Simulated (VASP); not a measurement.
# Cu2RhO2 in VASP: settings compared

One slab, Cu2RhO2, is run at these levels: PBE+D3, PBE; tasks: relaxation of the atoms, atomic charges.

Program: VASP 6.6.1. These are calculated values, not measurements. Logs are shortened: lines on timing, memory, paths and dates and some standing lists are left out, and cuts for length are marked.

### Step 1. The cell of the first run

The cell holds a slab with vacuum, 5 atoms: a = 3.075 Å, b = 3.075 Å, c = 20.722 Å, α = 90.00°, β = 90.00°, γ = 120.00°.

### Step 2. Relaxation of the atoms, PBE+D3 (the (0 0 1) slab of CuRhO2, cut from the database cell, not relaxed)

Input file INCAR:

```
PREC = Accurate
ENCUT = 520
EDIFF = 1E-6
ISMEAR = 0
SIGMA = 0.05
LREAL = F
LASPH = T
NELM = 100
ALGO = Fast
ISIF = 2
LWAVE = F
LCHARG = F
LDIPOL = T
IDIPOL = 3
DIPOL = 0.5 0.5 0.500
GGA = PE
IVDW = 11
IBRION = 2
NSW = 60
EDIFFG = -0.01
```

Input file KPOINTS:

```
Automatic mesh
0
Gamma
  10 10 1
```

Input file POSCAR:

```
Cu2RhO2
1.0
    3.0750008155      0.0000000000      0.0000000000
   -1.5375004078      2.6630288230      0.0000000000
    0.0000000000      0.0000000000     20.7216700000
Cu O Rh
2 2 1
Selective dynamics
Direct
    0.6666666667      0.3333333333      0.3619399402  F F F
    0.3333333333      0.6666666667      0.6380600598  T T T
    0.6666666667      0.3333333333      0.4538879400  F F F
    0.3333333333      0.6666666667      0.5461120600  T T T
    0.0000000000      0.0000000000      0.5000000000  T T T
```

Potentials or basis: VASP PAW PBE potentials, release 64 (Cu, O, Rh_pv).

Command:

```bash
cat potpaw_PBE.64/Cu/POTCAR potpaw_PBE.64/O/POTCAR potpaw_PBE.64/Rh_pv/POTCAR > POTCAR
mpirun -np 1 vasp_std > vasp.out
```

OUTCAR:

```text
PREC = Accurate
   ENCUT = 520
   EDIFF = 1E-6
   ISMEAR = 0
   LREAL = F
   LASPH = T
   NELM = 100
   ISIF = 2
   GGA = PE
   IVDW = 11
   IBRION = 2
   NSW = 60
   EDIFFG = -0.01
 IVDW          = 11

 ion  position               nearest neighbor table
   1  0.667  0.333  0.362-   3 1.91
   2  0.333  0.667  0.638-   4 1.91
   3  0.667  0.333  0.454-   1 1.91   5 2.02   5 2.02   5 2.02
   4  0.333  0.667  0.546-   2 1.91   5 2.02   5 2.02   5 2.02
   5  0.000  0.000  0.500-   3 2.02   4 2.02   3 2.02   4 2.02   3 2.02   4 2.02

  LATTYP: Found a hexagonal cell.
 ALAT       =     3.0750008155
 C/A-ratio  =     6.7387526844

  Lattice vectors:

 A1 = (   3.0750008155,   0.0000000000,   0.0000000000)
 A2 = (  -1.5375004078,   2.6630288230,   0.0000000000)
 A3 = (   0.0000000000,   0.0000000000,  20.7216700000)

Analysis of symmetry for initial positions (statically):
=====================================================================
 Subroutine PRICEL returns:
 Original cell was already a primitive cell.

 Routine SETGRP: Setting up the symmetry group for a
 hexagonal supercell.

 Subroutine GETGRP returns: Found 12 space group operations
 (whereof 12 operations were pure point group operations)
 out of a pool of 24 trial point group operations.

The static configuration has the point symmetry D_3d.

Analysis of symmetry for dynamics (positions and initial velocities):
=====================================================================
 Subroutine PRICEL returns:
 Original cell was already a primitive cell.

 Routine SETGRP: Setting up the symmetry group for a
 hexagonal supercell.

 Subroutine GETGRP returns: Found 12 space group operations
 (whereof 12 operations were pure point group operations)
 out of a pool of 24 trial point group operations.

The dynamic configuration has the point symmetry D_3d.

Analysis of constrained symmetry for selective dynamics:
=====================================================================
 Subroutine PRICEL returns:
 Original cell was already a primitive cell.

 Routine SETGRP: Setting up the symmetry group for a
 hexagonal supercell.

 Subroutine GETGRP returns: Found  6 space group operations
 (whereof  6 operations were pure point group operations)
 out of a pool of 24 trial point group operations.

The constrained configuration has the point symmetry C_3v.

 Subroutine INISYM returns: Found  6 space group operations
[... 111 lines left out ...]
     AMIX     =   0.40;   BMIX     =  1.00
     AMIX_MAG =   1.60;   BMIX_MAG =  1.00
  volume/ion in A,a.u.               =      33.94       229.02
  Fermi-wavevector in a.u.,A,eV,Ry     =   1.082077  2.044829 15.930940  1.170891
  Thomas-Fermi vector in A             =   2.218110
   LORBIT       =      0    0 simple, 1 ext, 2 COOP (PROOUT), +10 PAW based schemes
   GGA     = PE    functional components
   LHFCALC =     F    Hartree Fock is set to
   AEXX    =    0.0000 exact exchange contribution
   IVDW    =    11    specifies the selected vdW correction
   LEPSILON=     F    determine dielectric tensor
   LRPA    =     F    only Hartree local field effects (RPA)
 conjugate gradient relaxation of ions
 non-spin polarized calculation
 RMM-DIIS sequential band-by-band and
 Gauss-broadening in eV      SIGMA  =   0.05
  energy-cutoff  :      520.00
  volume of cell :      169.69
 maximum number of plane-waves:      4584
 NGX is ok and might be reduce to    24
   NGX = 11   NGY = 11   NGZ = 77

--------------------------------------- Ionic step        1  -------------------------------------------

 number of electron      49.0000007 magnetization

 Free energy of the ion-electron system (eV)
  ---------------------------------------------------
  ext. energy  EPLUGINS =         0.00000000
  ---------------------------------------------------
  free energy    TOTEN  =       -24.62754701 eV

  energy without entropy =      -24.61724710  energy(sigma->0) =      -24.62239705

------------------------ aborting loop because EDIFF is reached ----------------------------------------

 Edisp (eV)   -1.21012

 E8    (eV) :    -0.8154
[... 114 lines left out ...]
  FREE ENERGIE OF THE ION-ELECTRON SYSTEM (eV)
  ---------------------------------------------------
  free  energy   TOTEN  =       -25.8613532158 eV

  energy  without entropy=      -25.8525802889  energy(sigma->0) =      -25.85696675

 vacuum level on the upper side and lower side of the slab       (xc-potential included)        -0.020         0.003

 dipolmoment           0.000000      0.000000     -0.000127 electrons x Angstroem

[... ionic steps 4 to 10 ...]

--------------------------------------- Ionic step       11  -------------------------------------------

 number of electron      49.0000007 magnetization

------------------------ aborting loop because EDIFF is reached ----------------------------------------
[... 81 lines left out ...]
--------------------------------------- Ionic step       13  -------------------------------------------

 number of electron      49.0000007 magnetization

 dipolmoment           0.000000      0.000000      0.000479 electrons x Angstroem

 Free energy of the ion-electron system (eV)
  ---------------------------------------------------
  ext. energy  EPLUGINS =         0.00000000
  ---------------------------------------------------
  free energy    TOTEN  =       -24.72125743 eV

  energy without entropy =      -24.71475534  energy(sigma->0) =      -24.71800638

 E-fermi :  -0.6892     XC(G=0):  -5.1875

 val. band max:       -0.7275778974   @ k =   0.1000   0.0000   0.0000
 cond. band min:      -0.6785471029   @ k =   0.3000   0.1000   0.0000
 fundamental gap:      0.0490307945
 Fermi energy:        -0.6891702425

 k-point     1 :       0.0000    0.0000    0.0000
  band No.  band energies     occupation
      1     -47.6849      2.00000
      2     -47.6849      2.00000
      3     -47.6707      2.00000
      4     -21.0060      2.00000
      5     -19.7791      2.00000
      6      -8.6480      2.00000
[... 437 lines left out ...]
     28       2.5745      0.00000
     29       4.2126      0.00000

------------------------ aborting loop because EDIFF is reached ----------------------------------------

 vacuum level on the upper side and lower side of the slab       (xc-potential included)        -0.156        -0.159

 Edisp (eV)   -1.18835

 E8    (eV) :    -0.7982

  FORCE on cell =-STRESS in cart. coord.  units (eV):
  Direction    XX          YY          ZZ          XY          YZ          ZX
  --------------------------------------------------------------------------------------
  -------------------------------------------------------------------------------------
  Total      -3.44286    -3.44286     0.02371     0.00000     0.00000     0.00000
  in kB     -32.50754   -32.50754     0.22391     0.00000     0.00000     0.00000
  external pressure =      -21.60 kB  Pullay stress =        0.00 kB
[... 20 lines left out ...]
  FREE ENERGIE OF THE ION-ELECTRON SYSTEM (eV)
  ---------------------------------------------------
  free  energy   TOTEN  =       -25.9096112833 eV

  energy  without entropy=      -25.9031091994  energy(sigma->0) =      -25.90636024

 reached required accuracy - stopping structural energy minimisation

 vacuum level on the upper side and lower side of the slab         3.871         3.870
```

CONTCAR:

```text
Cu2RhO2
   1.00000000000000
     3.0750008155000002    0.0000000000000000    0.0000000000000000
    -1.5375004078000001    2.6630288229999999    0.0000000000000000
     0.0000000000000000    0.0000000000000000   20.7216699999999996
  Cu              O               Rh
     2     2     1
Selective dynamics
Direct
     0.6666666667000030    0.3333333332999970    0.3619399402000028   F   F   F
     0.3333333332999970    0.6666666667000030    0.6455996788071111   T   T   T
     0.6666666667000030    0.3333333332999970    0.4538879400000013   F   F   F
     0.3333333332999970    0.6666666667000030    0.5531534563444961   T   T   T
     0.0000000000000000    0.0000000000000000    0.5035883961408593   T   T   T

  0.00000000E+00  0.00000000E+00  0.00000000E+00
  0.00000000E+00  0.00000000E+00  0.00000000E+00
  0.00000000E+00  0.00000000E+00  0.00000000E+00
  0.00000000E+00  0.00000000E+00  0.00000000E+00
  0.00000000E+00  0.00000000E+00  0.00000000E+00
```

Wall time 5.7 min (1 thread of Intel Xeon 6975P-C (Granite Rapids), shared host); peak memory 0.36 GiB.

What came out:

```
Free energy                : -25.9096 eV
Energy gained by relaxing  : 14.4 meV/atom
Ionic steps                : 13
Band gap on the k mesh     : none (metal or under the smearing width)
Dispersion energy per atom : -0.238 eV
```

Step by step:
| step | energy change (eV) | largest force (eV/Å) | pressure (GPa) |
| --- | --- | --- | --- |
| 1 | 0.0000 | 0.7007 | 0.06 |
| 2 | -0.0194 | 0.7143 | -0.25 |
| 3 | -0.0237 | 0.7197 | -0.47 |
| 4 | -0.0362 | 0.5731 | -0.68 |
| 5 | -0.0604 | 0.3820 | -1.29 |
| 6 | -0.0513 | 0.7743 | -2.49 |
| 7 | -0.0656 | 0.3291 | -1.78 |
| 8 | -0.0708 | 0.1349 | -1.96 |
| 9 | -0.0719 | 0.0951 | -2.10 |
| 10 | -0.0719 | 0.0929 | -2.15 |
| 11 | -0.0719 | 0.0920 | -2.15 |
| 12 | -0.0719 | 0.0915 | -2.13 |
| 13 | -0.0719 | 0.0866 | -2.16 |

Final structure:
```xyz
5
Lattice="3.0750 0.0000 0.0000 -1.5375 2.6630 0.0000 0.0000 0.0000 20.7217" Properties=species:S:1:pos:R:3 pbc="T T T"
Cu    1.5375    0.8877    7.5000
Cu    0.0000    1.7754   13.3779
O     1.5375    0.8877    9.4053
O     0.0000    1.7754   11.4623
Rh    0.0000    0.0000   10.4352
```

Caveat: an odd number of electrons without spin polarisation forces a metal; a magnetic or distorted state may lie lower; the run has no spin polarisation; semilocal functionals often make such compounds metallic where correlation or magnetic order opens a gap, which also shifts bond lengths.

### Step 3. Atomic charges, PBE

Input file INCAR:

```
PREC = Accurate
ENCUT = 520
EDIFF = 1E-6
ISMEAR = 0
SIGMA = 0.05
LREAL = False
LASPH = True
NELM = 80
ALGO = Fast
ISIF = 2
LWAVE = False
LCHARG = False
GGA = PE
LORBIT = 11
```

KPOINTS is that of step 2.

Input file POSCAR:

```
Cu2RhO2
1.0
    3.0750008155      0.0000000000      0.0000000000
   -1.5375004078      2.6630288230      0.0000000000
    0.0000000000      0.0000000000     20.7216700000
Cu O Rh
2 2 1
Direct
    0.6647500000      0.3477340000      0.3594830000
    0.3203350000      0.6393680000      0.6410770000
    0.6928090000      0.3680110000      0.4531780000
    0.3114180000      0.6766940000      0.5477140000
    0.0090020000     -0.0153580000      0.4986230000
```

Potentials or basis: VASP PAW PBE potentials, release 64 (Cu, O, Rh_pv).

Command:

```bash
cat potpaw_PBE.64/Cu/POTCAR potpaw_PBE.64/O/POTCAR potpaw_PBE.64/Rh_pv/POTCAR > POTCAR
mpirun -np 1 vasp_std > vasp.out
```

Wall time 3.1 min (1 thread of Intel Xeon 6975P-C (Granite Rapids), shared host); peak memory 0.45 GiB.

Results (log left out):

```yaml
Free_energy: -24.3731 eV
Largest_force: 3.836 eV/Å
Band_gap_on_the_k_mesh: none (metal or under the smearing width)
Valence_electrons_inside_the_program's_atomic_spheres: Cu 9.76; O 4.99, 4.97; Rh 13.76
```

Forces in eV/Å, atoms in the order of the input:
```
Cu   0.013  0.042 -0.129
Cu  -0.058  0.049  0.036
O    0.251 -2.204 -1.481
O    1.845 -0.996  0.658
Rh  -2.051  3.110  0.916
```

Levels at points of the mesh, in eV from the Fermi level:
| k point | band 20 | band 21 | band 22 | band 23 | band 24 | band 25 | band 26 | band 27 | band 28 | band 29 |
| --- | --- | --- | --- | --- | --- | --- | --- | --- | --- | --- |
| (0.00, 0.00, 0.00) | -1.68 | -1.61 | -1.60 | -1.31 | -1.28 | -0.76 | -0.02 | 2.20 | 2.80 | 3.20 |
| (0.50, 0.00, 0.00) | -1.38 | -1.36 | -1.17 | -0.98 | -0.71 | 1.32 | 1.94 | 2.10 | 2.73 | 3.02 |
| (0.00, 0.50, 0.00) | -1.38 | -1.36 | -1.36 | -1.01 | -0.76 | 1.40 | 1.96 | 2.12 | 2.28 | 3.00 |
| (0.50, 0.50, 0.00) | -1.36 | -1.36 | -1.29 | -1.01 | -0.77 | 1.48 | 2.01 | 2.09 | 2.35 | 3.00 |

Caveat: an odd number of electrons without spin polarisation forces a metal; a magnetic or distorted state may lie lower; the run has no spin polarisation; semilocal functionals often make such compounds metallic where correlation or magnetic order opens a gap, which also shifts bond lengths.
